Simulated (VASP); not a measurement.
# Li3Mg (I4/mmm) in VASP: further runs, part 2 of 2

VASP 6.6.1.

## Step 3: Single point, r2SCAN (strained)

POSCAR reads:

```
Li3Mg
1.0
   -2.1677497970      2.1677497970      4.2334948485
    2.1677497970     -2.1677497970      4.2334948485
    2.1677497970      2.1677497970     -4.2334948485
Li Mg
3 1
Direct
    0.5000000000      0.5000000000      0.0000000000
    0.2500000000      0.7500000000      0.5000000000
    0.7500000000      0.2500000000      0.5000000000
    0.0000000000      0.0000000000      0.0000000000
```

INCAR.step1 reads:

```
SYSTEM = Li3Mg
ALGO = Normal ; EDIFF = 1E-4
ENCUT = 520 ; GGA = PE
ISMEAR = 0 ; LASPH = .True.
LCHARG = .False. ; LREAL = .False.
LWAVE = .True. ; NBANDS = 14
NELM = 100 ; PREC = Accurate
SIGMA = 0.1
```

INCAR.step2 reads:

```
SYSTEM = Li3Mg
ALGO = Normal ; EDIFF = 1E-6
ENCUT = 520 ; ISIF = 2
ISMEAR = 0 ; ISTART = 1
LASPH = .True. ; LCHARG = .False.
LMIXTAU = .True. ; LREAL = .False.
LWAVE = .False. ; METAGGA = R2SCAN
NBANDS = 14 ; NELM = 100
PREC = Accurate ; SIGMA = 0.1
```

KPOINTS reads:

```
k-points
0
Gamma
  14 14 14
  0 0 0
```

Potentials or basis: VASP PAW PBE potentials, release 64 (Li_sv, Mg).

On the command line:

```bash
$ cat potpaw_PBE.64/Li_sv/POTCAR potpaw_PBE.64/Mg/POTCAR > POTCAR
$ cp INCAR.step1 INCAR
$ mpirun -np 1 vasp_std > vasp.out
$ cp INCAR.step2 INCAR
$ mpirun -np 1 vasp_std > vasp.out
```

OUTCAR:

```text
SYSTEM = Li3Mg
   EDIFF = 1E-6
   ENCUT = 520
   ISIF = 2
   ISMEAR = 0
   ISTART = 1
   LASPH = .True.
   LREAL = .False.
   METAGGA = R2SCAN
   NELM = 100
   PREC = Accurate

 ion  position               nearest neighbor table
   1  0.500  0.500  0.000-   4 3.07   4 3.07   4 3.07   4 3.07
   2  0.250  0.750  0.500-   4 3.03   4 3.03   4 3.03   4 3.03
   3  0.750  0.250  0.500-   4 3.03   4 3.03   4 3.03   4 3.03
   4  0.000  0.000  0.000-   3 3.03   2 3.03   2 3.03   3 3.03   2 3.03   3 3.03   3 3.03   2 3.03
[... 604 lines left out ...]

 [... further k-points ...]
[... 5 lines left out ...]
  --------------------------------------------------------------------------------------
  -------------------------------------------------------------------------------------
  Total        0.1115745      0.1115745      0.1619709      0.0000000      0.0000000      0.0000000
  in kB        2.2464571      2.2464571      3.2611465      0.0000000      0.0000000      0.0000000
  external PRESSURE =       2.5846869 kB  Pullay stress =       0.0000000 kB

 VOLUME and BASIS-vectors are now :
 -----------------------------------------------------------------------------
  energy-cutoff  :      520.00
  volume of cell :       79.58
      direct lattice vectors                 reciprocal lattice vectors
    -2.167749797  2.167749797  4.233494849     0.000000000  0.230653925  0.118105730
     2.167749797 -2.167749797  4.233494849     0.230653925  0.000000000  0.118105730
     2.167749797  2.167749797 -4.233494849     0.230653925  0.230653925  0.000000000

 POSITION                                       TOTAL-FORCE (eV/Angst)
 -----------------------------------------------------------------------------------
      0.00000      0.00000      4.23349        -0.000000     -0.000000      0.000000
      2.16775      0.00000      2.11675        -0.000000      0.000000     -0.000000
      0.00000      2.16775      2.11675         0.000000      0.000000     -0.000000
      0.00000      0.00000      0.00000        -0.000000     -0.000000      0.000000
 -----------------------------------------------------------------------------------
    total drift:                               -0.000000     -0.000000      0.000000

  FREE ENERGIE OF THE ION-ELECTRON SYSTEM (eV)
  ---------------------------------------------------
  free  energy   TOTEN  =       -11.3991186839 eV

  energy  without entropy=      -11.3914243360  energy(sigma->0) =      -11.39527151
```

OUTCAR.step1:

```text
SYSTEM = Li3Mg
   EDIFF = 1E-4
   ENCUT = 520
   GGA = PE
   ISMEAR = 0
[... 638 lines left out ...]
      0.00000      0.00000      4.23349        -0.000000      0.000000     -0.000000
      2.16775      0.00000      2.11675         0.000000     -0.000000      0.000000
      0.00000      2.16775      2.11675        -0.000000      0.000000      0.000000
      0.00000      0.00000      0.00000        -0.000000      0.000000     -0.000000
 -----------------------------------------------------------------------------------
    total drift:                               -0.000000     -0.000000      0.000000

  FREE ENERGIE OF THE ION-ELECTRON SYSTEM (eV)
  ---------------------------------------------------
  free  energy   TOTEN  =        -7.3604016615 eV

  energy  without entropy=       -7.3520450351  energy(sigma->0) =       -7.35622335
```

OSZICAR.step1:

```text
N       E                     dE             d eps       ncg     rms          rms(c)
DAV:   1     0.407653369021E+02    0.40765E+02   -0.48388E+03  6832   0.698E+02
DAV:   2     0.260598347002E+01   -0.38159E+02   -0.36855E+02  8022   0.176E+02
DAV:   3    -0.727609116861E+01   -0.98821E+01   -0.97600E+01 13430   0.429E+01
DAV:   4    -0.744948346068E+01   -0.17339E+00   -0.17332E+00  8668   0.107E+01
DAV:   5    -0.745416049761E+01   -0.46770E-02   -0.46768E-02 11018   0.142E+00    0.100E+00
DAV:   6    -0.739193703698E+01    0.62223E-01   -0.34155E-02  9094   0.558E-01    0.595E-01
DAV:   7    -0.736069134897E+01    0.31246E-01   -0.58882E-02  9118   0.634E-01    0.890E-02
DAV:   8    -0.736040482480E+01    0.28652E-03   -0.17516E-03  9032   0.209E-01    0.183E-02
DAV:   9    -0.736040166151E+01    0.31633E-05   -0.32189E-05  7426   0.420E-02
   1 F= -.73604017E+01 E0= -.73562233E+01  d E =-.835663E-02
```

Run time: 36 min. Hardware: 1 thread of Intel Xeon Platinum 8375C at 2.90GHz (Ice Lake), shared host; peak memory 0.44 GiB.

Results:

* Free energy: -11.3991 eV
* Band gap on the k mesh: zero (an odd number of electrons rules out a gap without spin polarisation)

Caveat: the cell differs from its parent crystal (strained); the cutoff is under 1.25 times the usual one of these potentials, so pressure, stress and relaxed cells hold a basis-set (Pulay) error; the PAW data sets were made with another functional, which shifts forces and pressure a little.
